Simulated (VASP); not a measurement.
# Ta3Ru2 (P4/mmm) in VASP: a series of runs

The runs below take Ta3Ru2 through single point, with PBEsol.

Everything below comes from runs of VASP 6.6.1. Logs are shortened: lines on timing, memory, paths and dates and some standing lists are left out, and cuts for length are marked.

## Step 1: The cell of the first run

Symmetry: P4/mmm, No. 123, tetragonal system. Conventional cell: a = 3.189 Å, b = 3.189 Å, c = 15.636 Å, α = 90.00°, β = 90.00°, γ = 90.00°. Within 3.7 Å of Ta (site symmetry 4mm) lie 4 Ru at 2.78 Å and 10 Ta at 2.79 to 3.28 Å. Ta (site symmetry 4mm) has 8 Ru at 2.71 to 2.72 Å and 6 Ta at 3.05 to 3.19 Å within 3.6 Å. Ta (site symmetry 4/mmm) has 8 Ru at 2.72 Å and 6 Ta at 3.05 to 3.19 Å within 3.6 Å. Within 3.7 Å of Ta (site symmetry 4/mmm) lie 12 Ta at 2.79 to 3.19 Å and 2 Ru at 3.26 Å. Within 3.6 Å of Ru (site symmetry 4mm) lie 9 Ta at 2.71 to 3.26 Å and 5 Ru at 3.03 to 3.19 Å. Within 3.6 Å of Ru (site symmetry 4mm) lie 8 Ta at 2.72 Å and 6 Ru at 3.03 to 3.19 Å.

## Step 2: Single point, PBEsol

INCAR

```
SYSTEM = Ta3Ru2
  PREC = Accurate
  ENCUT = 500
  EDIFF = 1E-6
  ISMEAR = 0
  SIGMA = 0.15
  LREAL = .FALSE.
  LASPH = .TRUE.
  NELM = 120
  ALGO = Normal
  ISIF = 2
  LWAVE = .FALSE.
  LCHARG = .TRUE.
  GGA = PS
  LELF = .TRUE.
  LVHAR = .TRUE.
  NBANDS = 72
  GGA_COMPAT = .FALSE.
```

KPOINTS

```
regular mesh
0
G
  12 12 3
  0 0 0
```

POSCAR

```
Ta3Ru2
1.0
   -3.1889496264      0.0000000000      0.0000000000
    0.0000000000     -3.1889496264      0.0000000000
    0.0000000000      0.0000000000     15.6359032188
Ta Ru
6 4
Direct
    1.0000000000      0.0000000000      0.8952061979
    1.0000000000      0.0000000000      0.1047938021
    1.0000000000      1.0000000000      0.3047524220
    1.0000000000      1.0000000000      0.5000000000
    1.0000000000      1.0000000000      0.6952475780
    0.5000000000      0.5000000000      0.0000000000
    0.5000000000      0.5000000000      0.2087687761
    0.5000000000      0.5000000000      0.4025919502
    0.5000000000      0.5000000000      0.5974080498
    0.5000000000      0.5000000000      0.7912312239
```

Potentials or basis: VASP PAW PBE potentials, release 64 (Ta_pv, Ru_pv).

Launch:

```bash
$ cat potpaw_PBE.64/Ta_pv/POTCAR potpaw_PBE.64/Ru_pv/POTCAR > POTCAR
$ mpirun -np 1 vasp_std > vasp.out
```

OUTCAR:

```text
SYSTEM = Ta3Ru2
   PREC = Accurate
   ENCUT = 500
   EDIFF = 1E-6
   ISMEAR = 0
   LREAL = .FALSE.
   LASPH = .TRUE.
   NELM = 120
   ISIF = 2
   GGA = PS

 ion  position               nearest neighbor table
   1  0.000  0.000  0.895-  10 2.78  10 2.78  10 2.78  10 2.78   6 2.79   6 2.79   6 2.79   6 2.79
                             5 3.13   2 3.28
   2  0.000  0.000  0.105-   7 2.78   7 2.78   7 2.78   7 2.78   6 2.79   6 2.79   6 2.79   6 2.79
                             3 3.13   1 3.28
   3  0.000  0.000  0.305-   7 2.71   7 2.71   7 2.71   7 2.71   8 2.72   8 2.72   8 2.72   8 2.72
                             4 3.05   2 3.13
   4  0.000  0.000  0.500-   8 2.72   9 2.72   8 2.72   9 2.72   8 2.72   9 2.72   8 2.72   9 2.72
                             3 3.05   5 3.05
   5  0.000  0.000  0.695-  10 2.71  10 2.71  10 2.71  10 2.71   9 2.72   9 2.72   9 2.72   9 2.72
                             4 3.05   1 3.13
   6  0.500  0.500  0.000-   1 2.79   2 2.79   1 2.79   2 2.79   1 2.79   2 2.79   1 2.79   2 2.79
                             7 3.26  10 3.26
   7  0.500  0.500  0.209-   3 2.71   3 2.71   3 2.71   3 2.71   2 2.78   2 2.78   2 2.78   2 2.78
                             8 3.03   6 3.26
   8  0.500  0.500  0.403-   4 2.72   4 2.72   4 2.72   4 2.72   3 2.72   3 2.72   3 2.72   3 2.72
                             7 3.03   9 3.05
   9  0.500  0.500  0.597-   4 2.72   4 2.72   4 2.72   4 2.72   5 2.72   5 2.72   5 2.72   5 2.72
                            10 3.03   8 3.05
  10  0.500  0.500  0.791-   5 2.71   5 2.71   5 2.71   5 2.71   1 2.78   1 2.78   1 2.78   1 2.78
                             9 3.03   6 3.26

  LATTYP: Found a simple tetragonal cell.
 ALAT       =     3.1889496264
 C/A-ratio  =     4.9031515234

  Lattice vectors:

 A1 = (  -3.1889496264,   0.0000000000,   0.0000000000)
 A2 = (   0.0000000000,  -3.1889496264,   0.0000000000)
 A3 = (   0.0000000000,   0.0000000000,  15.6359032188)

Analysis of symmetry for initial positions (statically):
=====================================================================
 Subroutine PRICEL returns:
 Original cell was already a primitive cell.

 Routine SETGRP: Setting up the symmetry group for a
 simple tetragonal supercell.

 Subroutine GETGRP returns: Found 16 space group operations
 (whereof 16 operations were pure point group operations)
 out of a pool of 16 trial point group operations.

The static configuration has the point symmetry D_4h.

Analysis of symmetry for dynamics (positions and initial velocities):
=====================================================================
 Subroutine PRICEL returns:
 Original cell was already a primitive cell.

 Routine SETGRP: Setting up the symmetry group for a
 simple tetragonal supercell.

 Subroutine GETGRP returns: Found 16 space group operations
 (whereof 16 operations were pure point group operations)
 out of a pool of 16 trial point group operations.

The dynamic configuration has the point symmetry D_4h.

 Subroutine INISYM returns: Found 16 space group operations
 (whereof 16 operations are pure point group operations),
 and found     1 'primitive' translations

----------------------------------------------------------------------------------------

                                     Primitive cell

  volume of cell :     159.0077

  direct lattice vectors                    reciprocal lattice vectors
    -3.188949626  0.000000000  0.000000000    -0.313582877  0.000000000  0.000000000
     0.000000000 -3.188949626  0.000000000     0.000000000 -0.313582877  0.000000000
     0.000000000  0.000000000 15.635903219     0.000000000  0.000000000  0.063955372

  length of vectors
     3.188949626  3.188949626 15.635903219     0.313582877  0.313582877  0.063955372

  position of ions in fractional coordinates (direct lattice)
     0.000000000  0.000000000  0.895206198
     0.000000000  0.000000000  0.104793802
     0.000000000  0.000000000  0.304752422
     0.000000000  0.000000000  0.500000000
     0.000000000  0.000000000  0.695247578
     0.500000000  0.500000000  0.000000000
     0.500000000  0.500000000  0.208768776
     0.500000000  0.500000000  0.402591950
     0.500000000  0.500000000  0.597408050
     0.500000000  0.500000000  0.791231224

  ion indices of the primitive-cell ions
   primitive index   ion index
                 1           1
                 2           2
                 3           3
                 4           4
                 5           5
                 6           6
                 7           7
                 8           8
                 9           9
                10          10

----------------------------------------------------------------------------------------

 KPOINTS: regular mesh

Automatic generation of k-mesh.
 Grid dimensions read from file:
 generate k-points for:   12   12    3

 Generating k-lattice:

  Cartesian coordinates                     Fractional coordinates (reciprocal lattice)
    -0.026131906  0.000000000  0.000000000     0.083333333  0.000000000  0.000000000
     0.000000000 -0.026131906  0.000000000     0.000000000  0.083333333  0.000000000
     0.000000000  0.000000000  0.021318457     0.000000000  0.000000000  0.333333333

  Length of vectors
     0.026131906  0.026131906  0.021318457

  Shift w.r.t. Gamma in fractional coordinates (k-lattice)
     0.000000000  0.000000000  0.000000000

 Subroutine IBZKPT returns following result:
 ===========================================

 Found     56 irreducible k-points:

 Following reciprocal coordinates:
            Coordinates               Weight
  0.000000  0.000000  0.000000      1.000000
  0.083333  0.000000  0.000000      4.000000
  0.166667  0.000000  0.000000      4.000000
  0.250000  0.000000  0.000000      4.000000
  0.333333  0.000000  0.000000      4.000000
  0.416667  0.000000  0.000000      4.000000
[... 16 lines left out ...]
  0.333333  0.333333  0.000000      4.000000
  0.416667  0.333333  0.000000      8.000000
 [... further k-points ...]
   k-points           NKPTS =     56   k-points in BZ     NKDIM =     56   number of bands    NBANDS=     72
   number of dos      NEDOS =    301   number of ions     NIONS =     10
   total plane-waves  NPLWV =  69120
   dimension x,y,z NGX =    24 NGY =   24 NGZ =  120
   dimension x,y,z NGXF=    48 NGYF=   48 NGZF=  240
   ions per type =               6   4
   NGX,Y,Z   is equivalent  to a cutoff of  12.51, 12.51, 12.76 a.u.
   NGXF,Y,Z  is equivalent  to a cutoff of  25.02, 25.02, 25.52 a.u.
 SYSTEM =  Ta3Ru2
   PREC   = accura    normal or accurate (medium, high low for compatibility)
   ISTART =      0    job   : 0-new  1-cont  2-samecut
   ICHARG =      2    charge: 1-file 2-atom 10-const
   ISPIN  =      1    spin polarized calculation?
   LNONCOLLINEAR =      F non collinear calculations
   LSORBIT =      F    spin-orbit coupling
   LASPH  =      T    aspherical Exc in radial PAW
   ENCUT  =  500.0 eV  36.75 Ry    6.06 a.u.   5.81  5.81 28.51*2*pi/ulx,y,z
   NELM   =    120;   NELMIN=  2; NELMDL= -5     # of ELM steps
   EDIFF  = 0.1E-05   stopping-criterion for ELM
   LREAL  =      F    real-space projection
   EDIFFG = 0.1E-04   stopping-criterion for IOM
   NSW    =      0    number of steps for IOM
   IBRION =     -1    ionic relax: 0-MD 1-quasi-New 2-CG
   NFREE  =      0    steps in history (QN), initial steepest desc. (CG)
   ISIF   =      2    stress and relaxation
   ISYM   =      2    0-nonsym 1-usesym 2-fastsym
   POTIM  = 0.5000    time-step for ionic-motion
   TEBEG  =    0.0;   TEEND  =   0.0 temperature during run
   PSTRESS=    0.0 pullay stress
   NELECT =     122.0000    total number of electrons
   NUPDOWN=      -1.0000    fix difference up-down
   EMIN   =  10.00;   EMAX   =-10.00  energy-range for DOS
   EFERMI =   0.00;   METHOD = LEGACY
   ISMEAR =     0;   SIGMA  =   0.15  broadening in eV -4-tet -1-fermi 0-gaus
   EFERMI_NEDOS =   21; number of points for ismear=-14 and -15
   IALGO  =     38    algorithm
   IMIX   =      4    mixing-type and parameters
     AMIX     =   0.40;   BMIX     =  1.00
     AMIX_MAG =   1.60;   BMIX_MAG =  1.00
  volume/ion in A,a.u.               =      15.90       107.30
  Fermi-wavevector in a.u.,A,eV,Ry     =   1.498725  2.832180 30.561097  2.246177
  Thomas-Fermi vector in A             =   2.610447
   LORBIT       =      0    0 simple, 1 ext, 2 COOP (PROOUT), +10 PAW based schemes
   GGA     = PS    functional components
   LHFCALC =     F    Hartree Fock is set to
   AEXX    =    0.0000 exact exchange contribution
   IVDW    =     0    specifies the selected vdW correction
   LEPSILON=     F    determine dielectric tensor
   LRPA    =     F    only Hartree local field effects (RPA)
 non-spin polarized calculation
 Gauss-broadening in eV      SIGMA  =   0.15
  energy-cutoff  :      500.00
  volume of cell :      159.01
 maximum number of plane-waves:      4072
 NGX is ok and might be reduce to    24
   NGX = 11   NGY = 11   NGZ = 57

 number of electron     121.9999985 magnetization

 Free energy of the ion-electron system (eV)
  ---------------------------------------------------
  ext. energy  EPLUGINS =         0.00000000
  ---------------------------------------------------
  free energy    TOTEN  =      -118.62974422 eV

  energy without entropy =     -118.52130882  energy(sigma->0) =     -118.57552652

 E-fermi :   8.7702     XC(G=0): -13.3697

 val. band max:        8.7641670754   @ k =   0.3333   0.0000   0.0000
 cond. band min:       8.7717982286   @ k =   0.5000   0.0833   0.3333
 fundamental gap:      0.0076311532
 Fermi energy:         8.7701973431

 k-point     1 :       0.0000    0.0000    0.0000
  band No.  band energies     occupation
      1     -34.4608      2.00000
      2     -34.3903      2.00000
      3     -34.3779      2.00000
      4     -34.3779      2.00000
      5     -34.3641      2.00000
      6     -34.3641      2.00000
[... 64 lines left out ...]
     71      10.2021      0.00000
     72      10.4138      0.00000
[... 1723 lines left out ...]
     71      11.0979      0.00000
     72      11.9340      0.00000

 [... further k-points ...]
[... 5 lines left out ...]
  --------------------------------------------------------------------------------------
  -------------------------------------------------------------------------------------
  Total        0.1451049      0.1451049      0.2691418      0.0000000      0.0000000     -0.0000000
  in kB        1.4620911      1.4620911      2.7118986      0.0000000      0.0000000     -0.0000000
  external PRESSURE =       1.8786936 kB  Pullay stress =       0.0000000 kB

 VOLUME and BASIS-vectors are now :
 -----------------------------------------------------------------------------
  energy-cutoff  :      500.00
  volume of cell :      159.01
      direct lattice vectors                 reciprocal lattice vectors
    -3.188949626  0.000000000  0.000000000    -0.313582877  0.000000000  0.000000000
     0.000000000 -3.188949626  0.000000000     0.000000000 -0.313582877  0.000000000
     0.000000000  0.000000000 15.635903219     0.000000000  0.000000000  0.063955372

 POSITION                                       TOTAL-FORCE (eV/Angst)
 -----------------------------------------------------------------------------------
      0.00000      0.00000     13.99736         0.000000     -0.000000     -0.009114
      0.00000      0.00000      1.63855         0.000000     -0.000000      0.009114
      0.00000      0.00000      4.76508         0.000000     -0.000000      0.011298
      0.00000      0.00000      7.81795         0.000000     -0.000000     -0.000000
      0.00000      0.00000     10.87082         0.000000     -0.000000     -0.011298
     -1.59447     -1.59447      0.00000         0.000000     -0.000000     -0.000000
     -1.59447     -1.59447      3.26429         0.000000     -0.000000     -0.022837
     -1.59447     -1.59447      6.29489        -0.000000      0.000000     -0.005927
     -1.59447     -1.59447      9.34101         0.000000      0.000000      0.005927
     -1.59447     -1.59447     12.37161         0.000000      0.000000      0.022837
 -----------------------------------------------------------------------------------
    total drift:                               -0.000000      0.000000      0.000000

  FREE ENERGIE OF THE ION-ELECTRON SYSTEM (eV)
  ---------------------------------------------------
  free  energy   TOTEN  =      -118.6297442158 eV

  energy  without entropy=     -118.5213088229  energy(sigma->0) =     -118.57552652
```

Wall time 25 min (1 thread of Intel Xeon Platinum 8259CL at 2.50GHz (Skylake/Cascade Lake), shared host); peak memory 0.54 GiB.

Results:

* Free energy: -118.6297 eV
* Pressure: 0.2 GPa
* Largest force: 0.023 eV/Å
* Band gap on the k mesh: zero (bands 61 and 62 overlap by 0.60 eV)

Forces in eV/Å, atoms in the order of the input:
```
Ta   0.000  0.000 -0.009
Ta   0.000  0.000  0.009
Ta   0.000  0.000  0.011
Ta   0.000  0.000  0.000
Ta   0.000  0.000 -0.011
Ta   0.000  0.000  0.000
Ru   0.000  0.000 -0.023
Ru   0.000  0.000 -0.006
Ru   0.000  0.000  0.006
Ru   0.000  0.000  0.023
```

Stress tensor (GPa, compression positive):
```
0.15 0.00 0.00
0.00 0.15 0.00
0.00 0.00 0.27
```

Caveat: the PAW data sets were made with another functional, which shifts forces and pressure a little; spin-orbit coupling is left out, which moves the levels of the heavy elements.

## Step 3: Single point, PBEsol

INCAR

```
PREC = Accurate
ENCUT = 520
EDIFF = 1E-7
ISMEAR = 0
SIGMA = 0.1
LREAL = False
LASPH = True
NELM = 100
ALGO = Fast
ISIF = 2
LWAVE = False
LCHARG = True
GGA = PS
LELF = True
LVHAR = True
NBANDS = 72
```

KPOINTS

```
regular mesh
0
Gamma
  12 12 4
```

POSCAR

```
Ta3Ru2
1.0
    3.1889496297      0.0000000000      0.0000000000
    0.0000000000      3.1889496297      0.0000000000
    0.0000000000      0.0000000000     15.6359031774
Ta Ru
6 4
Direct
    0.0000000000      0.0000000000      0.8952061967
    0.0000000000      0.0000000000      0.1047938033
    0.0000000000      0.0000000000      0.3047524231
    0.0000000000      0.0000000000      0.5000000000
    0.0000000000      0.0000000000      0.6952475769
    0.5000000000      0.5000000000      0.0000000000
    0.5000000000      0.5000000000      0.2087687785
    0.5000000000      0.5000000000      0.4025919502
    0.5000000000      0.5000000000      0.5974080498
    0.5000000000      0.5000000000      0.7912312215
```

Potentials or basis: VASP PAW PBE potentials, release 64 (Ta_pv, Ru_pv).

Launch:

```bash
$ cat potpaw_PBE.64/Ta_pv/POTCAR potpaw_PBE.64/Ru_pv/POTCAR > POTCAR
$ mpirun -np 1 vasp_std > vasp.out
```

Wall time 51 min (1 thread of Oxide Virtual Turin-like, shared host); peak memory 0.7 GiB.

It converged, with:

- Free energy: -118.6012 eV
- Pressure: 0.2 GPa
- Largest force: 0.003 eV/Å
- Band gap on the k mesh: zero (bands 61 and 62 overlap by 0.60 eV)

Forces in eV/Å, atoms in the order of the input:
```
Ta   0.000  0.000 -0.003
Ta   0.000  0.000  0.003
Ta   0.000  0.000  0.002
Ta   0.000  0.000  0.000
Ta   0.000  0.000 -0.002
Ta   0.000  0.000  0.000
Ru   0.000  0.000 -0.002
Ru   0.000  0.000 -0.001
Ru   0.000  0.000  0.001
Ru   0.000  0.000  0.002
```

Levels at points of the mesh, in eV from the Fermi level:
| k point | band 57 | band 58 | band 59 | band 60 | band 61 | band 62 | band 63 | band 64 | band 65 | band 66 |
| --- | --- | --- | --- | --- | --- | --- | --- | --- | --- | --- |
| (0.00, 0.00, 0.00) | -1.55 | -1.52 | -1.41 | -0.13 | -0.13 | 0.38 | 0.51 | 0.51 | 0.58 | 0.58 |
| (0.50, 0.00, 0.00) | -0.71 | -0.31 | -0.26 | -0.18 | -0.04 | 0.02 | 0.03 | 0.06 | 0.18 | 0.33 |
| (0.50, 0.50, 0.00) | -0.57 | -0.57 | -0.46 | -0.41 | -0.29 | -0.29 | -0.18 | -0.07 | 0.06 | 0.18 |
| (0.00, 0.00, 0.50) | -1.81 | -1.56 | -0.60 | -0.21 | -0.05 | -0.05 | 0.13 | 0.13 | 0.87 | 1.12 |
| (0.50, 0.00, 0.50) | -1.01 | -0.81 | -0.75 | -0.73 | -0.16 | -0.05 | 0.06 | 0.15 | 0.82 | 0.84 |
| (0.50, 0.50, 0.50) | -0.46 | -0.41 | -0.29 | -0.29 | -0.18 | -0.07 | 0.01 | 0.14 | 0.14 | 0.20 |

Caveat: the PAW data sets were made with another functional, which shifts forces and pressure a little; spin-orbit coupling is left out, which moves the levels of the heavy elements.

## Step 4: Single point, PBEsol

INCAR

```
SYSTEM = Ta3Ru2
PREC = Accurate
ENCUT = 520
EDIFF = 1E-6
ISMEAR = 0
SIGMA = 0.15
LREAL = .False.
LASPH = .True.
NELM = 100
ALGO = Fast
ISIF = 2
LWAVE = .False.
LCHARG = .False.
GGA = PS
NBANDS = 72
```

KPOINTS

```
Automatic mesh
0
Gamma
  12 12 4
  0 0 0
```

POSCAR

```
Ta3Ru2
1.0
    3.1889496264      0.0000000000      0.0000000000
    0.0000000000      3.1889496264      0.0000000000
    0.0000000000      0.0000000000     15.6359032188
Ta Ru
6 4
Direct
    0.0000000000      0.0000000000      0.8952061979
    0.0000000000      0.0000000000      0.1047938021
    0.0000000000      0.0000000000      0.3047524220
    0.0000000000      0.0000000000      0.5000000000
    0.0000000000      0.0000000000      0.6952475780
    0.5000000000      0.5000000000      0.0000000000
    0.5000000000      0.5000000000      0.2087687761
    0.5000000000      0.5000000000      0.4025919502
    0.5000000000      0.5000000000      0.5974080498
    0.5000000000      0.5000000000      0.7912312239
```

Launch:

```bash
$ cat potpaw_PBE.64/Ta_pv/POTCAR potpaw_PBE.64/Ru_pv/POTCAR > POTCAR
$ mpirun -np 1 vasp_std > vasp.out
```

Run time: 33 min. Hardware: 1 thread of Oxide Virtual Turin-like, shared host; peak memory 0.71 GiB.

Results (log left out):

```yaml
Free_energy: -118.6311 eV
Pressure: 0.2 GPa
Largest_force: 0.020 eV/Å
Band_gap_on_the_k_mesh: zero (bands 61 and 62 overlap by 0.60 eV)
```

Forces on the atoms (eV/Å):
```
Ta   0.000  0.000 -0.005
Ta   0.000  0.000  0.005
Ta   0.000  0.000  0.011
Ta   0.000  0.000  0.000
Ta   0.000  0.000 -0.011
Ta   0.000  0.000  0.000
Ru   0.000  0.000 -0.020
Ru   0.000  0.000 -0.007
Ru   0.000  0.000  0.007
Ru   0.000  0.000  0.020
```

Stress tensor (GPa, compression positive):
```
0.12 0.00 0.00
0.00 0.12 0.00
0.00 0.00 0.33
```

Levels at points of the mesh, in eV from the Fermi level:
```tsv
k point	band 59	band 60	band 61	band 62	band 63	band 64
(0.00, 0.00, 0.00)	-1.40	-0.12	-0.12	0.38	0.52	0.52
(0.50, 0.00, 0.00)	-0.25	-0.17	-0.03	0.03	0.04	0.07
(0.50, 0.50, 0.00)	-0.45	-0.40	-0.29	-0.28	-0.18	-0.06
(0.00, 0.00, 0.50)	-0.60	-0.21	-0.04	-0.04	0.14	0.14
(0.50, 0.00, 0.50)	-0.74	-0.73	-0.16	-0.05	0.07	0.15
(0.50, 0.50, 0.50)	-0.29	-0.28	-0.17	-0.06	0.02	0.15
```

Caveat: the PAW data sets were made with another functional, which shifts forces and pressure a little; spin-orbit coupling is left out, which moves the levels of the heavy elements.

## Step 5: Overview

| k mesh | cutoff (eV) | smearing | gap on the mesh (eV) | pressure (GPa) | largest force (eV/Å) |
| --- | --- | --- | --- | --- | --- |
| 12 × 12 × 3 | 500 | gaussian 0.15 eV | none | 0.2 | 0.02 |
| 12 × 12 × 4 | 520 | gaussian 0.1 eV | none | 0.2 | - |
| 12 × 12 × 4 | 520 | gaussian 0.15 eV | none | 0.2 | 0.02 |

Alike in all rows: task single point; level PBEsol; potentials or basis VASP PAW PBE potentials, release 64 (Ta_pv, Ru_pv); no spin polarisation; cell a = 3.189, b = 3.189, c = 15.636 Å, 10 atoms.

Caveats: the PAW data sets were made with another functional, which shifts forces and pressure a little; spin-orbit coupling is left out, which moves the levels of the heavy elements.

Total energies depend on the potentials used, so only differences within one code and one set of settings carry meaning.
